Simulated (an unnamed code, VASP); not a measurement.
# CdF2: VASP beside the unnamed code

One calculation is typed for both programs; each brings its own data sets and cutoff. How far apart do they land? The cell comes out of the VASP series on this material, whose earlier steps may have relaxed, scaled or displaced it; both programs get it as it stands.

Method: plane waves, with VASP 6.6.1 beside it; relaxation of cell and atoms at RPBE, in the unnamed code.

**1. Set-up**

Symmetry: Fm-3m, No. 225, cubic system. Conventional cell: a = 5.571 Å, b = 5.571 Å, c = 5.571 Å, α = 90.00°, β = 90.00°, γ = 90.00°. Nearest to Cd lie 8 F at 2.41 Å. F has 4 Cd at 2.41 Å nearest. Farther neighbours and most contacts between anions are not listed.

Coordinates:

```
Cd F
1.0
     0.00000    2.78540    2.78540
     2.78540    0.00000    2.78540
     2.78540    2.78540    0.00000
Cd F
1 2
Direct
  0.00000 0.00000 0.00000
  0.75000 0.75000 0.75000
  0.25000 0.25000 0.25000
```

**2. VASP: relaxation of cell and atoms, RPBE**

The relaxed volume is the usual yardstick between codes: its relative difference is about their pressure difference at one cell divided by the bulk modulus.

Lines of VASP's logs that name or quote its potential files are left out.

Input file INCAR:

```
SYSTEM = CdF2
PREC = Accurate
ENCUT = 520
EDIFF = 1E-06
NELM = 100
ISMEAR = -1
SIGMA = 0.05
LREAL = .FALSE.
ALGO = Normal
GGA = RP
LORBIT = 11
LWAVE = .FALSE.
LCHARG = .FALSE.
IBRION = 2
NSW = 60
ISIF = 3
EDIFFG = -0.01
```

Input file POSCAR:

```
CdF2
1.0
    0.0000000000      2.7854008431      2.7854008431
    2.7854008431      0.0000000000      2.7854008431
    2.7854008431      2.7854008431      0.0000000000
Cd F
1 2
Direct
    0.0000000000      0.0000000000      0.0000000000
    0.7500000000      0.7500000000      0.7500000000
    0.2500000000      0.2500000000      0.2500000000
```

Input file KPOINTS:

```
Automatic mesh
0
Gamma
8 8 8
0 0 0
```

Potentials, in the order of the species: Cd and F (PBE family, release 64).

Launch:

```sh
> mpirun -np 1 vasp_std
```

Numbers of over 12 decimals in the logs are rounded to 6 here.

The program printed:

```text
[banner, memory and clock lines left out]
running    1 mpi-ranks, on    1 nodes
 distrk:  each k-point on    1 cores,    1 groups
 distr:  one band on    1 cores,    1 groups

 POSCAR found type information on POSCAR CdF
 POSCAR found :  2 types and       3 ions
|                                                                             |
|               ----> ADVICE to this user running VASP <----                  |
|                                                                             |
|     You enforced a specific xc type in the INCAR file but a different       |
|     [... a line on the potential file left out ...]
|     I HOPE YOU KNOW WHAT YOU ARE DOING!                                     |
|                                                                             |

 LDA part: xc-table for (Slater+PW92), standard interpolation
 POSCAR, INCAR and KPOINTS ok, starting setup
 FFT: planning ... GRIDC
 FFT: planning ... GRID_SOFT
 FFT: planning ... GRID
 WAVECAR not read
 entering main loop
       N       E                     dE             d eps       ncg     rms          rms(c)
DAV:   1     0.202893073218E+03    0.20289E+03   -0.15778E+04  1010   0.153E+03
DAV:   2    -0.288258340881E+01   -0.20578E+03   -0.20085E+03  1115   0.383E+02
DAV:   3    -0.119024090616E+02   -0.90198E+01   -0.90024E+01  1063   0.899E+01
DAV:   4    -0.119480628642E+02   -0.45654E-01   -0.45644E-01  1153   0.650E+00
DAV:   5    -0.119482279081E+02   -0.16504E-03   -0.16504E-03  1033   0.345E-01    0.956E+00
DAV:   6    -0.997457002884E+01    0.19737E+01   -0.58619E+00  1238   0.486E+01    0.649E+00
DAV:   7    -0.100437962452E+02   -0.69226E-01   -0.11213E+00   988   0.108E+01    0.366E+00
DAV:   8    -0.100470313061E+02   -0.32351E-02   -0.20637E-01  1055   0.444E+00    0.823E-01
DAV:   9    -0.100373190697E+02    0.97122E-02   -0.54260E-02  1083   0.261E+00    0.114E-01
DAV:  10    -0.100382593617E+02   -0.94029E-03   -0.41240E-03  1016   0.913E-01    0.175E-01
DAV:  11    -0.100384539093E+02   -0.19455E-03   -0.42050E-04  1067   0.213E-01    0.718E-02
DAV:  12    -0.100385195889E+02   -0.65680E-04   -0.17186E-04  1006   0.124E-01    0.241E-02
DAV:  13    -0.100385229282E+02   -0.33393E-05   -0.22939E-05  1086   0.438E-02    0.101E-02
DAV:  14    -0.100385222275E+02    0.70069E-06   -0.40048E-06   906   0.254E-02
   1 F= -.10038522E+02 E0= -.10038522E+02  d E =-.100385E+02
 curvature:   0.00 expect dE= 0.000E+00 dE for cont linesearch  0.000E+00
 trial: gam= 0.00000 g(F)=  0.582E-49 g(S)=  0.107E-02 ort = 0.000E+00 (trialstep = 0.100E+01)
 search vector abs. value=  0.107E-02
 bond charge predicted
       N       E                     dE             d eps       ncg     rms          rms(c)
DAV:   1    -0.100536143376E+02   -0.15091E-01   -0.31148E-01  1007   0.658E+00    0.959E-01
DAV:   2    -0.100401102389E+02    0.13504E-01   -0.52032E-02   995   0.216E+00    0.201E-01
DAV:   3    -0.100391438268E+02    0.96641E-03   -0.23945E-03  1003   0.841E-01    0.210E-01
DAV:   4    -0.100389963093E+02    0.14752E-03   -0.31752E-04  1003   0.214E-01    0.148E-01
DAV:   5    -0.100389518416E+02    0.44468E-04   -0.61783E-05  1049   0.890E-02    0.147E-02
DAV:   6    -0.100389490854E+02    0.27562E-05   -0.11089E-05  1176   0.545E-02    0.334E-03
DAV:   7    -0.100389488937E+02    0.19165E-06   -0.11542E-06   765   0.119E-02
   2 F= -.10038949E+02 E0= -.10038949E+02  d E =-.426666E-03
 trial-energy change:   -0.000427  1 .order   -0.000452   -0.001069    0.000166
 step:   0.8501(harm=  0.8656)  dis= 0.00000  next Energy=   -10.038961 (dE=-0.439E-03)
 reached required accuracy - stopping structural energy minimisation
```

Parts of OUTCAR (step 2):

```text
ion  position               nearest neighbor table
   1  0.000  0.000  0.000-   2 2.41   3 2.41   2 2.41   2 2.41   2 2.41   3 2.41   3 2.41   3 2.41

  LATTYP: Found a face centered cubic cell.
 ALAT       =     5.5708016862

 Subroutine GETGRP returns: Found 48 space group operations
 (whereof 48 operations were pure point group operations)

The static configuration has the point symmetry O_h .

 Found     29 irreducible k-points:

   k-points           NKPTS =     29   k-points in BZ     NKDIM =     29   number of bands    NBANDS=     17

   dimension x,y,z NGX =    30 NGY =   30 NGZ =   30
   dimension x,y,z NGXF=    60 NGYF=   60 NGZF=   60

   ENCUT  =  520.0 eV  38.22 Ry    6.18 a.u.   7.32  7.32  7.32*2*pi/ulx,y,z

   NELECT =      26.0000    total number of electrons

 k-points in reciprocal lattice and weights: Automatic mesh
   0.00000000  0.00000000  0.00000000       0.002
   0.12500000  0.00000000  0.00000000       0.016
   0.25000000  0.00000000  0.00000000       0.016
   0.37500000  0.00000000  0.00000000       0.016
   0.50000000  0.00000000  0.00000000       0.008
   0.12500000  0.12500000  0.00000000       0.012
   0.25000000  0.12500000  0.00000000       0.047
   0.37500000  0.12500000  0.00000000       0.047
   0.50000000  0.12500000  0.00000000       0.047
[...]
-0.37500000  0.50000000  0.12500000       0.023
  -0.25000000  0.50000000  0.25000000       0.012

 average (electrostatic) potential at core
       1 -39.9320       2 -78.2890       3 -78.2890

 E-fermi :  -0.7495

 k-point     1 :       0.0000    0.0000    0.0000
  band No.  band energies     occupation
    ...
      9      -2.5661      2.00000
     10      -2.5661      2.00000
     11      -2.4616      2.00000
     12      -2.4616      2.00000
     13      -2.4616      2.00000
     14       1.0400      0.00000
     15      10.5383      0.00000
     16      10.5383      0.00000
     17      10.5383      0.00000

 k-point     2 :       0.1250    0.0000    0.0000
  band No.  band energies     occupation
    ...
      9      -2.7080      2.00000
     10      -2.7079      2.00000
     11      -2.4821      2.00000
     12      -2.3952      2.00000
     13      -2.3952      2.00000
     14       1.5640      0.00000
     15       9.8609      0.00000
     16      10.7213      0.00000
     17      10.7213      0.00000

 k-point     3 :       0.2500    0.0000    0.0000
  band No.  band energies     occupation
    ...
      9      -2.9557      2.00000
     10      -2.9557      2.00000
     11      -2.8703      2.00000
     12      -2.3389      2.00000
     13      -2.3389      2.00000
     14       2.7349      0.00000
     15       8.7257      0.00000
     16      11.1856      0.00000
     17      11.1856      0.00000

  Total       -0.0231163     -0.0231163     -0.0231163     -0.0000000      0.0000000     -0.0000000
  in kB       -0.8507846     -0.8507846     -0.8507846     -0.0000000      0.0000000     -0.0000000
  external PRESSURE =      -0.8507846 kB  Pullay stress =       0.0000000 kB

  energy-cutoff  :      520.00
  volume of cell :       43.53
      direct lattice vectors                 reciprocal lattice vectors
     0.000000000  2.792069705  2.792069705    -0.179078624  0.179078624  0.179078624
     2.792069705  0.000000000  2.792069705     0.179078624 -0.179078624  0.179078624
     2.792069705  2.792069705 -0.000000000     0.179078624  0.179078624 -0.179078624

 POSITION                                       TOTAL-FORCE (eV/Angst)
 -----------------------------------------------------------------------------------
      0.00000      2.79207      2.79207        -0.000000      0.000000     -0.000000
      4.18810      4.18810      4.18810         0.000000      0.000000      0.000000
      1.39603      1.39603      1.39603        -0.000000     -0.000000     -0.000000
 -----------------------------------------------------------------------------------
    total drift:                                0.000000      0.000000      0.000000

  FREE ENERGIE OF THE ION-ELECTRON SYSTEM (eV)
  ---------------------------------------------------
  free  energy   TOTEN  =       -10.0389488937 eV

  energy  without entropy=      -10.0389488937  energy(sigma->0) =      -10.03894889

 reached required accuracy - stopping structural energy minimisation

 total charge
# of ion       s       p       d       tot
------------------------------------------
    1        0.210   0.155   9.678  10.044
    2        1.743   4.335   0.000   6.077
    3        1.743   4.335   0.000   6.077
--------------------------------------------------
tot          3.696   8.824   9.678  22.199

[... 3 further parts left out ...]
```

CONTCAR:

```
CdF2
   1.00000000000000
     0.0000000000000000    2.7920697049393914    2.7920697049393914
     2.7920697049393914    0.0000000000000000    2.7920697049393914
     2.7920697049393914    2.7920697049393914   -0.0000000000000000
  Cd              F
     1     2
Direct
     1.0000000000000000    0.0000000000000000    0.0000000000000000
     0.7500000000000000    0.7500000000000000    0.7500000000000000
     0.2500000000000000    0.2500000000000000    0.2500000000000000
```

**3. The unnamed code: relaxation of cell and atoms, RPBE**

The unnamed code runs on its default PAW (the set named soft_2) files.

The same cell, functional, mesh and smearing now go to the unnamed code, which takes its cutoff from its data sets.

Input file input.yaml:

```yaml
crystal:
  lattice:
    - [0.0, 2.7854008431, 2.7854008431]
    - [2.7854008431, 0.0, 2.7854008431]
    - [2.7854008431, 2.7854008431, 0.0]
  atoms:
    - { symbol: Cd, position: [0.0, 0.0, 0.0] }
    - { symbol: F, position: [0.75, 0.75, 0.75] }
    - { symbol: F, position: [0.25, 0.25, 0.25] }
hamiltonian:
  xc: rpbe
  pseudopotentials: { kind: paw }
kpoints:
  mp_grid: { grid: [8, 8, 8] }
scf:
  occupations: { method: fermi_dirac, width: 0.05 }
relax:
  f_tol: 0.01
  max_steps: 60
  cell: { stress_tol: 0.05 }
output:
  forces: true
  stress: true
```

Launch:

```sh
> dft run input.yaml --threads 4 --pin off --max-ram 9216MiB --backend cpu --events-out ev --progress --plain --runs-dir out
```

The program printed:

```text
Engine: dft, aarch64-unknown-linux-gnu
Pseudopotentials: kind: paw
Pseudopotential: Cd, paw, valence charge 20, recommended cutoff 420 eV (normal), Cd.paw
Pseudopotential: F, paw, valence charge 7, recommended cutoff 420 eV (normal), F.paw
Functional definition: RPBE
  parameter kappa = 0.804
  parameter beta = 0.066725
  exchange = rpbe_x(kappa = kappa, mu = beta*pi^2/3)
  correlation = pbe_c(beta = beta)
Crystal: 3 atoms, lattice volume = 43.221 Å³
Basis set: ecut = 420 eV, 869 PW (Γ), exchange–correlation on 54×54×54 points (8 copies of the dense FFT grid, shifted against one another)
Bands: 21, of which v1, the nominal top of the filled ones, is band 17 counted from 1 (16 counted from 0)
Symmetry: 48 space group operations
Space group: Fm-3m (ITA 225), of the structure as read, at distance tolerance 3.5e-5 Å
k-points: 29 of 512
Non-local potential: Cd, projectors of the file, l = 0: 3, l = 1: 2, l = 2: 2, l = 3: 1
Non-local potential: F, projectors of the file, l = 0: 2, l = 1: 2, l = 2: 1
PAW form: soft (Blöchl's): semilocal exchange-correlation on the pseudo side does not see the compensation charge
PAW frozen core: Cd, regenerated for the run's functional, and the local potential with it (the file was generated under x = pbe(κ = 0.804, μ = 0.219515), c = pbe(β = 0.066725))
PAW frozen core: F, regenerated for the run's functional, and the local potential with it (the file was generated under x = pbe(κ = 0.804, μ = 0.219515), c = pbe(β = 0.066725))
PAW one-centre angular grid: Cd, 590 points (default); XC on 64 Gauss nodes
PAW one-centre angular grid: F, 110 points (default); XC on 64 Gauss nodes
Initial density: superposition of atomic densities (neutral atoms: chi_scale 0, normalization atom), corrected by the library's trained network
Initial wavefunctions: pseudopotential atomic-orbital guess
Functional: x = rpbe, c = pbe(β = 0.066725)
SCF iter   1: F=—  HF=-9884.552842 eV  |F-HF|=—  |Δ(HF+E_count)|=         —  Δρ=6.70e-3  dr2=1.64e-2  ethr=1.77e-3  ⟨swp⟩=5.9  Hψ=2499  notcnv=0
preconditioner: auto → none  [insulator: Δε(μ)=3.012 eV  Ē_g=16.081 eV  σ=0.050 eV  W_gap=1.00  n_scr=14 (ndim 8)  ℏωp=28.8 eV  f_vac=0.160  D(μ)=0.00/eV (n_scr^D=0)  ε∞_Penn≈4.2]
SCF iter   2: F=—  HF=-9884.550391 eV  |F-HF|=—  |Δ(HF+E_count)|=   2.45e-3  Δρ=3.96e-3  dr2=2.64e-3  ethr=4.82e-5  ⟨swp⟩=2.1  Hψ=1330  notcnv=0
SCF iter   3: F=—  HF=-9884.549771 eV  |F-HF|=—  |Δ(HF+E_count)|=   6.20e-4  Δρ=9.97e-4  dr2=2.75e-4  ethr=7.75e-6  ⟨swp⟩=2.0  Hψ=1032  notcnv=0
SCF iter   4: F=—  HF=-9884.549819 eV  |F-HF|=—  |Δ(HF+E_count)|=   4.82e-5  Δρ=4.25e-4  dr2=3.58e-5  ethr=8.10e-7  ⟨swp⟩=2.6  Hψ=960  notcnv=0
SCF iter   5: F=—  HF=-9884.550040 eV  |F-HF|=—  |Δ(HF+E_count)|=   2.21e-4  Δρ=2.96e-5  dr2=2.90e-7  ethr=1.05e-7  ⟨swp⟩=2.2  Hψ=901  notcnv=0
SCF iter   6: F=-9884.550041 eV  HF=-9884.550041 eV  |F-HF|=1.06e-8  |Δ(HF+E_count)|=   4.99e-7  Δρ=4.60e-6  dr2=4.40e-9  ethr=2.94e-10  ⟨swp⟩=4.0  Hψ=2021  notcnv=0
SCF 1 converged in 6 iterations: F = -9884.550041 eV  dr2 = 4.40e-9
  greatest PAW one-centre occupation: 1.001 electrons in one spin orbital (limit 2), on the Cd atom at site 0 (counted from 0), in its partial waves of l = 1
relax step   1: F+E_penalty+E_count = -9884.55004088 eV  Δ(F+E_penalty+E_count) = +0.000e0 eV  max|allowed force component| = 3.469e-18 eV/Å  Δτ_max = 0.0000 Å  P = +0.150 GPa  Ω = 43.221 Å³  (6 SCF iters, dr2 threshold 1.00e-7 eV, accepted)
[...]
relax step   2: F+E_penalty+E_count = -9884.54982028 eV  Δ(F+E_penalty+E_count) = +2.206e-4 eV  max|allowed force component| = 1.291e-17 eV/Å  Δτ_max = 0.0000 Å  P = -0.007 GPa  Ω = 43.300 Å³  energy of the carried Pulay correction = -2.557e-4 eV  (5 SCF iters, dr2 threshold 5.62e-8 eV, accepted)
[...]
relax step   3: F+E_penalty+E_count = -9884.55000648 eV  Δ(F+E_penalty+E_count) = -1.862e-4 eV  max|allowed force component| = 1.060e-17 eV/Å  Δτ_max = 0.0000 Å  P = +0.005 GPa  Ω = 43.300 Å³  stress off target by 4.63e-3 GPa  SCF on the basis re-selected at this cell (its energy is not comparable with the rows above)  (6 SCF iters)
basis re-selected at this cell: Δ(F+E_penalty+E_count) = -1.862e-4 eV, ΔP = +0.012 GPa vs the last step (what re-selecting the basis moved, of the pressure what is left beyond the Pulay correction that the steps carried, after the strain that the cell walked since its last selection, with what the two solves' SCF thresholds leave and, on support functions, any second-order correction that the steps lacked; it is no m [...]
SCF converged after 6 iterations
Free energy (F): -9884.550006 eV
Harris-Foulkes:  -9884.550006 eV  (|F-HF|=5.46e-12)
Internal energy: -9884.550006 eV  (E = F + TS)
E sigma→0 (E₀):  -9884.550006 eV
Fermi energy:    6.747415 eV
--- Per-component energies (eV) ---
  E_band       = -522.780674
  E_kinetic    = 917.389459
  E_local      = -4440.462754  (includes V_loc(G=0)·N_el)
  E_nonlocal   = 180.855898
  E_hartree    = 1960.037615
  E_xc         = -336.116657
  E_vxc        = -424.242133  (∫ρ·V_xc dr)
  E_paw        = -4498.972743  (= ΣΔE_a)
  E_vpaw       = -676.400518  (= ΣTr[D̂ρ^β])
  E_aug_tail   = 0.004124  (compensation charges beyond the density's cutoff)
  E_ewald      = -3667.127151
  E_core_change = -0.157798  (= ΣΔE_core)
  E_smearing   = -0.000000  (= −TS)
  E_closure    = -0.000000  (closes the sum)
  Σ components = -9884.550006   (vs F -9884.550006, Δ=0.00e0)
--- Forces (eV/Å), atoms counted from 1 ---
  atom   1  Cd    -0.00000000    -0.00000000     0.00000000
  atom   2  F      0.00000000    -0.00000000     0.00000000
  atom   3  F      0.00000000     0.00000000    -0.00000000
  max |Σ_I F_I| component: 5.78e-18 eV/Å
--- Stress (GPa, compression-positive) ---
        0.004634      -0.000000      -0.000000
       -0.000000       0.004634      -0.000000
       -0.000000      -0.000000       0.004634
  P = ⅓ Tr σ = 0.0046 GPa (0.046 kbar)
--- Relaxed structure (2 steps of the walk, 2 accepted, 1 SCFs on fresh bases) ---
  F+E_penalty+E_count = -9884.55000648 eV   max|allowed force component| = 1.060e-17 eV/Å   (the final SCF, on the basis selected at the relaxed cell)
  cell:  # Å, volume = 43.3000 Å³
    - [0, 2.787100, 2.787100]
    - [2.787100, 0, 2.787100]
    - [2.787100, 2.787100, 0]
  atoms:
    - { symbol: Cd, position: [0, 0, 0] }
    - { symbol: F, position: [0.75, 0.75, 0.75] }
    - { symbol: F, position: [0.25, 0.25, 0.25] }
```

Wall time 1.6 s (4 threads of Arm Neoverse V1, shared host); peak memory 0.32 GiB; 4.4 s of CPU time.

**4. Comparison**

Known differences besides the PAW data sets themselves: both relaxations stop at a tolerance, which leaves soft axes loose, and VASP keeps its plane-wave basis; the data sets hold 34 valence electrons in the unnamed code (default PAW (the set named soft_2) files) and 26 in VASP; the cutoff is 420 eV in the unnamed code and 520 eV in VASP; the unnamed code makes its cores anew for this functional, VASP keeps those of its PBE data sets; VASP leaves aspherical gradient terms in its spheres out (LASPH is not set), the unnamed code keeps them; the unnamed code adds a Pulay correction to the stress that steers its cell, VASP none. Total energies have different zeros and are not compared.

The two programs side by side:

```csv
quantity,unnamed code,VASP,difference
volume (Å³),43.30,43.53,-0.53 %
"edge a after relaxation, in the typed setting (Å)",3.942,3.949,-0.18 %
```

The walks stopped with 0.00 GPa left in the unnamed code and -0.09 GPa in VASP; each walk ends within a tolerance, so the volume difference is uncertain by about these residues over the bulk modulus, most in soft cells.

**5. Summary of results**

```
difference in volume (relaxation of cell and atoms, RPBE) : -0.53 %
```

What this shows: The difference in volume is -0.53 % (relaxation of cell and atoms, RPBE), within the 1.2 % picked in this series as the mark of a large difference, as far as the stopping tolerances let one tell. Differences of this kind measure data sets and numerical settings, not the functional's error against experiment.

[Lines on the potential files, build, host, timing and source positions are cut from VASP's logs without a mark.]

[Logs are printed without paths, hosts, clocks, repeated set-up lines and the standing remarks that a program may print on its own settings, such as how far it seeks lower states.]

[Hosts, paths, dates, database ids (printed as entryN), source tags and the programs' standing remarks are cut or masked in the printed files.]
